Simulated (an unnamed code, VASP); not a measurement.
# HfS2: VASP beside the unnamed code

Wanted: the spread between two codes on one cell, functional and k mesh. The cell is taken from a series of VASP runs on this material, whose earlier steps may have relaxed, scaled or displaced it; both programs get it as it stands.

Program: the unnamed code. Level of theory: plane waves, with VASP 6.6.1 beside it; band structure at HSE06. Results are calculated unless marked as measured.

### 1. Starting point

Symmetry: P-3m1, No. 164, trigonal system. Conventional cell: a = 3.640 Å, b = 3.640 Å, c = 6.056 Å, α = 90.00°, β = 90.00°, γ = 120.00°. Nearest to Hf lie 6 S at 2.55 Å. Nearest to S lie 3 Hf at 2.55 Å. Farther neighbours and most contacts between anions are not listed.

Coordinates:

```cif
data_structure
_symmetry_space_group_name_H-M 'P-3m1'
_symmetry_Int_Tables_number 164
_cell_length_a 3.6397
_cell_length_b 3.6397
_cell_length_c 6.0556
_cell_angle_alpha 90.000
_cell_angle_beta 90.000
_cell_angle_gamma 120.000
_cell_volume 69.47
loop_
_atom_site_label
_atom_site_type_symbol
_atom_site_symmetry_multiplicity
_atom_site_Wyckoff_symbol
_atom_site_fract_x
_atom_site_fract_y
_atom_site_fract_z
_atom_site_occupancy
Hf1 Hf 1 a 0.00000 0.00000 0.00000 1
S1 S 2 d 0.66667 0.33333 0.76183 1
```

### 2. The unnamed code: band structure, HSE06

The unnamed code runs on its default PAW (the set named soft_2) files.

Levels along a path test the potential and the projectors away from the mesh points.

File input.yaml:

```yaml
crystal:
  lattice:
    - [3.639664, 0.0, 0.0]
    - [-1.819832, 3.152042, 0.0]
    - [0.0, 0.0, 6.055562]
  atoms:
    - { symbol: Hf, position: [0.0, 0.0, 0.0] }
    - { symbol: S, position: [0.666667, 0.333333, 0.7618284402] }
    - { symbol: S, position: [0.333333, 0.666667, 0.2381715598] }
hamiltonian:
  xc: { exchange: pbe, correlation: pbe, exx: { coeff: 0.25, omega: 0.2 } }
  pseudopotentials: { kind: paw }
kpoints:
  mp_grid: { grid: [4, 4, 4] }
  band_path:
    path:
      - [0.0, 0.0, 0.0]
      - [0.42857, 0.0, 0.0]
      - [0.40476, 0.19048, 0.0]
      - [0.19048, 0.19048, 0.0]
      - [0.04762, 0.04762, 0.0]
      - [0.0, 0.0, 0.07143]
      - [0.0, 0.0, 0.5]
      - [0.42857, 0.0, 0.5]
      - [0.5, 0.0, 0.5]
      - [0.38095, 0.2381, 0.5]
      - [0.19048, 0.19048, 0.5]
      - [0.5, 0.0, 0.35714]
      - [0.33333, 0.33333, 0.0]
      - [0.33333, 0.33333, 0.5]
    npoints: 1
scf:
  occupations: { method: gaussian, width: 0.02 }
  n_extra_bands: 7
output:
  forces: true
  stress: true
  eigenvalues: true
```

Run with:

```bash
$ dft run input.yaml --threads 4 --pin off --max-ram 9216MiB --backend cpu --events-out ev --progress --plain --runs-dir out
```

Numbers of over 12 decimals in the logs are rounded to 6 here.

The program printed:

```text
Warning: the atoms were moved onto the symmetric positions of the space group found under crystal.symmetry.tolerance 1.0e-5 (fractional; no operation is sought that the atoms, as they stand in a round, miss by more than twice it, and no atom is moved by as much as it), and the run uses the moved positions. Before a round's move an operation carried an atom to 3.64e-6 Å from where it should land, the largest such dist [...]
Warning: output.stress: scf.convergence.dr2_threshold = 1e-7 eV (the SCF's general default) is looser than the 3e-10 eV advised for a printed stress (1e-10 eV for each atom of the cell: 3). What an SCF threshold leaves in a stress goes as its square root, and in the free energy as the threshold itself, and one threshold admits the most on a small cell: [figures from the program's tests cut] Set scf.convergence.dr2_threshold to 3e-10 eV or tighter. The threshold is an SCF's pass mark: one that does not reach it within its budget of iterations ends unconverged, or closes short of it on a stop that the run arms, and scf.convergence.dr2_threshold's page says what that costs each kind of run
Warning: output.stress: scf.exx.energy_threshold = 1e-6 eV is looser than the 3e-8 eV advised for a stress under a hybrid functional (1e-8 eV for each atom of the cell: 3). Every SCF of the exchange loop can meet its threshold on dr2 while the loop round them stops early: no threshold on dr2 bounds what that leaves in the stress. Set scf.exx.energy_threshold to 3e-8 eV or tighter. The threshold is the loop's pass mark: a loop that does not reach it within its budget of cycles ends unconverged, and scf.exx.energy_threshold's page has the law
scf.n_extra_bands = 7 over 19 filled bands (N_el = 38.0): the run solves 26 bands
Engine: dft, aarch64-unknown-linux-gnu
Pseudopotentials: kind: paw
Pseudopotential: Hf, paw, valence charge 26, recommended cutoff 420 eV (normal), Hf.paw
Pseudopotential: S, paw, valence charge 6, recommended cutoff 420 eV (normal), S.paw
Functional definition: unnamed
  parameter a_1 = 0.25
  parameter omega_1 = 0.2/angstrom
  exchange = pbe_x + (-a_1)*pbe_x_sr(omega_1) + a_1*exact_x_sr(omega_1)
  correlation = pbe_c
Crystal: 3 atoms, lattice volume = 69.472 Å³
Basis set: ecut = 420 eV, 1317 PW (Γ), exchange–correlation on 50×50×90 points (8 copies of the dense FFT grid, shifted against one another)
Bands: 26, of which v1, the nominal top of the filled ones, is band 19 counted from 1 (18 counted from 0)
Symmetry: 12 space group operations
Space group: P-3m1 (ITA 164), of the structure as read, at distance tolerance 4.1e-5 Å
k-points: 13 of 64
Non-local potential: Hf, projectors of the file, l = 0: 3, l = 1: 2, l = 2: 2, l = 3: 3
Non-local potential: S, projectors of the file, l = 0: 2, l = 1: 2, l = 2: 2
PAW form: soft (Blöchl's): semilocal exchange-correlation on the pseudo side does not see the compensation charge
PAW frozen core: Hf, regenerated for the run's functional, and the local potential with it (the file was generated under x = pbe(κ = 0.804, μ = 0.219515), c = pbe(β = 0.066725))
PAW frozen core: S, regenerated for the run's functional, and the local potential with it (the file was generated under x = pbe(κ = 0.804, μ = 0.219515), c = pbe(β = 0.066725))
PAW one-centre angular grid: Hf, 590 points (default); XC on 64 Gauss nodes
PAW one-centre angular grid: S, 110 points (default); XC on 64 Gauss nodes
Initial density: superposition of atomic densities (neutral atoms: chi_scale 0, normalization atom), corrected by the library's trained network
Initial wavefunctions: pseudopotential atomic-orbital guess
Functional: x = pbe(κ = 0.804, μ = 0.219515), c = pbe(β = 0.066725), warm-up for x = pbe(κ = 0.804, μ = 0.219515) + 0.25 (exact − pbe) at short range (hse, ω = 0.2 Å⁻¹), c = pbe(β = 0.066725)
SCF iter   1: F=—  HF=-17530.112385 eV  |F-HF|=—  |Δ(HF+E_count)|=         —  Δρ=1.71e-3  dr2=1.36e-3  ethr=1.77e-3  ⟨swp⟩=9.6  Hψ=1457  notcnv=0
preconditioner: auto → none  [insulator: Δε(μ)=1.157 eV  Ē_g=13.234 eV  σ=0.020 eV  W_gap=1.00  n_scr=22 (ndim 8)  ℏωp=24.4 eV  f_vac=0.103  D(μ)=0.00/eV (n_scr^D=0)]
SCF iter   2: F=—  HF=-17530.112373 eV  |F-HF|=—  |Δ(HF+E_count)|=   1.22e-5  Δρ=7.51e-4  dr2=2.08e-4  ethr=3.57e-6  ⟨swp⟩=5.1  Hψ=1155  notcnv=0  defer=5
SCF iter   3: F=-17530.112636 eV  HF=-17530.112554 eV  |F-HF|=8.22e-5  |Δ(HF+E_count)|=   1.81e-4  Δρ=3.77e-4  dr2=4.82e-5  ethr=5.48e-7  ⟨swp⟩=3.2  Hψ=767  notcnv=0  defer=2
SCF 1 stopped early in 3 iterations: F = -17530.112636 eV  dr2 = 4.82e-5
  greatest PAW one-centre occupation: 0.999 electrons in one spin orbital (limit 2), on the Hf atom at site 0 (counted from 0), in its partial waves of l = 0
Initial density: handed on by an earlier stage of this run
Initial wavefunctions: those handed on with the density
Functional: x = pbe(κ = 0.804, μ = 0.219515) + 0.25 (exact − pbe) at short range (hse, ω = 0.2 Å⁻¹), c = pbe(β = 0.066725)
[...]
SCF iter   7: F=—  HF=-17531.825526 eV  |F-HF|=—  |Δ(HF+E_count)|=   2.59e-4  Δρ=1.59e-4  dr2=5.40e-5  ethr=3.89e-8  ⟨swp⟩=4.8  Hψ=953  notcnv=0
iter 8 solved again at ethr=8.44e-10 eV; its pass at ethr=3.89e-8 eV (dr2=3.21e-7 eV) is discarded
SCF iter   8: F=-17531.825510 eV  HF=-17531.825510 eV  |F-HF|=4.33e-8  |Δ(HF+E_count)|=   1.58e-5  Δρ=2.53e-5  dr2=1.37e-6  ethr=8.44e-10  ⟨swp⟩=4.1  Hψ=1545  notcnv=0  defer=9
SCF 2 stopped early in 8 iterations: F = -17531.825510 eV  dr2 = 1.37e-6
  Residual-converged pass: ⟨swp⟩=3.0  Hψ=700  notcnv=0  max |occ|·‖R‖ = 6.7e-6 eV (tolerance 6.7e-6 eV)  dr2=1.37e-6  dr2_onsite=9.48e-8  max |Δocc| = 0.0e0
  greatest PAW one-centre occupation: 1.002 electrons in one spin orbital (limit 2), on the Hf atom at site 0 (counted from 0), in its partial waves of l = 0
hybrid outer 1: dexx = +1.529e-2 eV, tail = 1.13e-3 eV
Exchange kernel: α = 0.2500, screened, ω = 0.2000 Å⁻¹, Wigner–Seitz truncation, v(0) = 1102.4325 eV·Å³, q-mesh 4×4×4, nearest image of the exchange supercell L = 14.56 Å, pair-density grid 18×18×27, without the augmentation charges, whose exchange is taken in its separable form by FFT convolution over the k-point mesh (sized by the pseudopotential files, 24×24×45 at the most), smooth part of the exact exchange by density-matrix convolution
Frozen-core exchange: fock
SCF iter   1: F=—  HF=-17531.825283 eV  |F-HF|=—  |Δ(HF+E_count)|=         —  Δρ=1.00e-4  dr2=1.33e-5  ethr=1.48e-5  ⟨swp⟩=2.3  Hψ=680  notcnv=0
preconditioner: auto → none  [insulator: Δε(μ)=2.033 eV  Ē_g=16.093 eV  σ=0.020 eV  W_gap=1.00  n_scr=22 (ndim 8)  ℏωp=24.4 eV  f_vac=0.105  D(μ)=0.00/eV (n_scr^D=0)]
SCF iter   2: F=—  HF=-17531.825281 eV  |F-HF|=—  |Δ(HF+E_count)|=   2.63e-6  Δρ=2.87e-5  dr2=4.20e-7  ethr=3.40e-8  ⟨swp⟩=3.0  Hψ=655  notcnv=0
SCF iter   3: F=—  HF=-17531.825282 eV  |F-HF|=—  |Δ(HF+E_count)|=   1.22e-6  Δρ=7.99e-6  dr2=6.46e-8  ethr=6.98e-10  ⟨swp⟩=4.2  Hψ=1005  notcnv=0
SCF iter   4: F=—  HF=-17531.825282 eV  |F-HF|=—  |Δ(HF+E_count)|=   2.39e-8  Δρ=1.22e-6  dr2=2.43e-9  ethr=1.45e-10  ⟨swp⟩=3.0  Hψ=739  notcnv=0
SCF iter   5: F=-17531.825282 eV  HF=-17531.825282 eV  |F-HF|=6.66e-10  |Δ(HF+E_count)|=   1.83e-8  Δρ=1.09e-6  dr2=9.72e-10  ethr=1.76e-12  ⟨swp⟩=4.9  Hψ=1137  notcnv=0
SCF 3 converged in 5 iterations: F = -17531.825282 eV  dr2 = 9.72e-10
  Residual-converged pass: ⟨swp⟩=2.4  Hψ=589  notcnv=0  max |occ|·‖R‖ = 5.2e-7 eV (tolerance 5.4e-7 eV)  dr2=9.71e-10  dr2_onsite=4.51e-11  max |Δocc| = 0.0e0
hybrid outer 2: dexx = +1.434e-6 eV, tail = 8.24e-8 eV, Δε = 5.80e-3 eV (about 2.18e-4 eV left of the loop's levels), ΔF = 1.50e-2 eV/Å (tail 2.66e-3)
Exchange kernel: α = 0.2500, screened, ω = 0.2000 Å⁻¹, Wigner–Seitz truncation, v(0) = 1102.4325 eV·Å³, q-mesh 4×4×4, nearest image of the exchange supercell L = 14.56 Å, pair-density grid 18×18×27, without the augmentation charges, whose exchange is taken in its separable form by FFT convolution over the k-point mesh (sized by the pseudopotential files, 24×24×45 at the most), smooth part of the exact exchange by density-matrix convolution
Frozen-core exchange: fock
SCF iter   1: F=—  HF=-17531.825282 eV  |F-HF|=—  |Δ(HF+E_count)|=         —  Δρ=2.89e-6  dr2=3.85e-9  ethr=1.08e-9  ⟨swp⟩=5.2  Hψ=796  notcnv=0
preconditioner: auto → none  [insulator: Δε(μ)=2.034 eV  Ē_g=16.093 eV  σ=0.020 eV  W_gap=1.00  n_scr=22 (ndim 8)  ℏωp=24.4 eV  f_vac=0.105  D(μ)=0.00/eV (n_scr^D=0)]
SCF iter   2: F=-17531.825282 eV  HF=-17531.825282 eV  |F-HF|=3.13e-10  |Δ(HF+E_count)|=  4.62e-10  Δρ=5.89e-7  dr2=5.18e-10  ethr=7.54e-12  ⟨swp⟩=4.0  Hψ=815  notcnv=0
SCF 4 converged in 2 iterations: F = -17531.825282 eV  dr2 = 5.18e-10
  Residual-converged pass: ⟨swp⟩=3.0  Hψ=649  notcnv=0  max |occ|·‖R‖ = 9.1e-7 eV (tolerance 9.2e-7 eV)  dr2=5.22e-10  dr2_onsite=8.41e-11  max |Δocc| = 0.0e0
hybrid outer 3: dexx = +9.755e-10 eV, tail = 1.42e-9 eV, Δε = 1.21e-4 eV (about 2.71e-5 eV left of the loop's levels), ΔF = 1.33e-6 eV/Å (tail 2.74e-4)
NSCF: frozen V_eff on 14 k-points
hybrid SCF converged: 3 outer / 15 inner (+3 warm-up), last move |dexx| = 9.75e-10 eV, tail = 1.42e-9 eV
Stability not checked: this state was not tested for a lower state beside it, because the functional holds exact exchange (a hybrid, or Hartree-Fock), whose exchange loop this test does not read (fock_operator; see scf.lower_state_search)
Free energy (F): -17531.825282 eV
Frozen-core exchange: fock
Harris-Foulkes:  -17531.825282 eV  (|F-HF|=3.13e-10)
Internal energy: -17531.825282 eV  (E = F + TS)
E sigma→0 (E₀):  -17531.825282 eV
Fermi energy:    8.863811 eV
--- Per-component energies (eV) ---
  E_band       = -322.655611
  E_kinetic    = 629.363426
  E_local      = -8427.120527  (includes V_loc(G=0)·N_el)
  E_nonlocal   = -1202.215961
  E_hartree    = 3884.272238
  E_xc         = -391.452310
  E_vxc        = -349.121631  (∫ρ·V_xc dr)
  E_exx        = -138.359364  (= α·E_x^exact, valence–valence)
  E_paw        = -8078.443268  (= ΣΔE_a)
  E_vpaw       = 1534.612993  (= ΣTr[D̂ρ^β])
  E_aug_tail   = 0.000002  (compensation charges beyond the density's cutoff)
  E_ewald      = -3808.835464
  E_core_change = 0.965945  (= ΣΔE_core)
  E_smearing   = -0.000000  (= −TS)
  E_closure    = 0.000001  (closes the sum)
  Σ components = -17531.825282   (vs F -17531.825282, Δ=3.64e-12)
--- Forces (eV/Å), atoms counted from 1 ---
  atom   1  Hf    -0.00000000     0.00000000     0.00000000
  atom   2  S     -0.00000000    -0.00000000     0.12916943
  atom   3  S      0.00000000     0.00000000    -0.12916943
  max |Σ_I F_I| component: 1.05e-30 eV/Å
--- Stress (GPa, compression-positive) ---
        0.764898       0.000000       0.000000
        0.000000       0.764898      -0.000000
        0.000000      -0.000000       0.130915
  P = ⅓ Tr σ = 0.5536 GPa (5.536 kbar)
--- Band table (eV; the first three rows and the last of 13) ---
  k-point 0: bands = [... 15 lower, 4.8750, 7.8322, 7.8466, 7.8466, 10.8717, 10.8717, 11.5825, 14.4275, ... 3 higher]
  k-point 1: bands = [... 15 lower, 4.8904, 7.0277, 7.7967, 7.7967, 10.8548, 10.8548, 11.7706, 14.6496, ... 3 higher]
  k-point 2: bands = [... 15 lower, 4.9060, 6.1375, 7.7473, 7.7473, 10.8377, 10.8377, 11.8655, 14.8340, ... 3 higher]
  k-point 12: bands = [... 15 lower, 4.9138, 5.4319, 5.8136, 6.4928, 11.4769, 11.7318, 13.1056, 14.3924, ... 3 higher]
```

It took 39 s on 4 threads of Arm Neoverse V2, shared host; peak memory 0.98 GiB.

(Continued in part 2 of 2.)

[Lines on the potential files, build, host, timing and source positions are cut from VASP's logs without a mark.]

[Logs are printed without paths, hosts, clocks, repeated set-up lines and the standing remarks that a program may print on its own settings, such as how far it seeks lower states.]

[Hosts, paths, dates, database ids (printed as entryN), source tags and the programs' standing remarks are cut or masked in the printed files.]
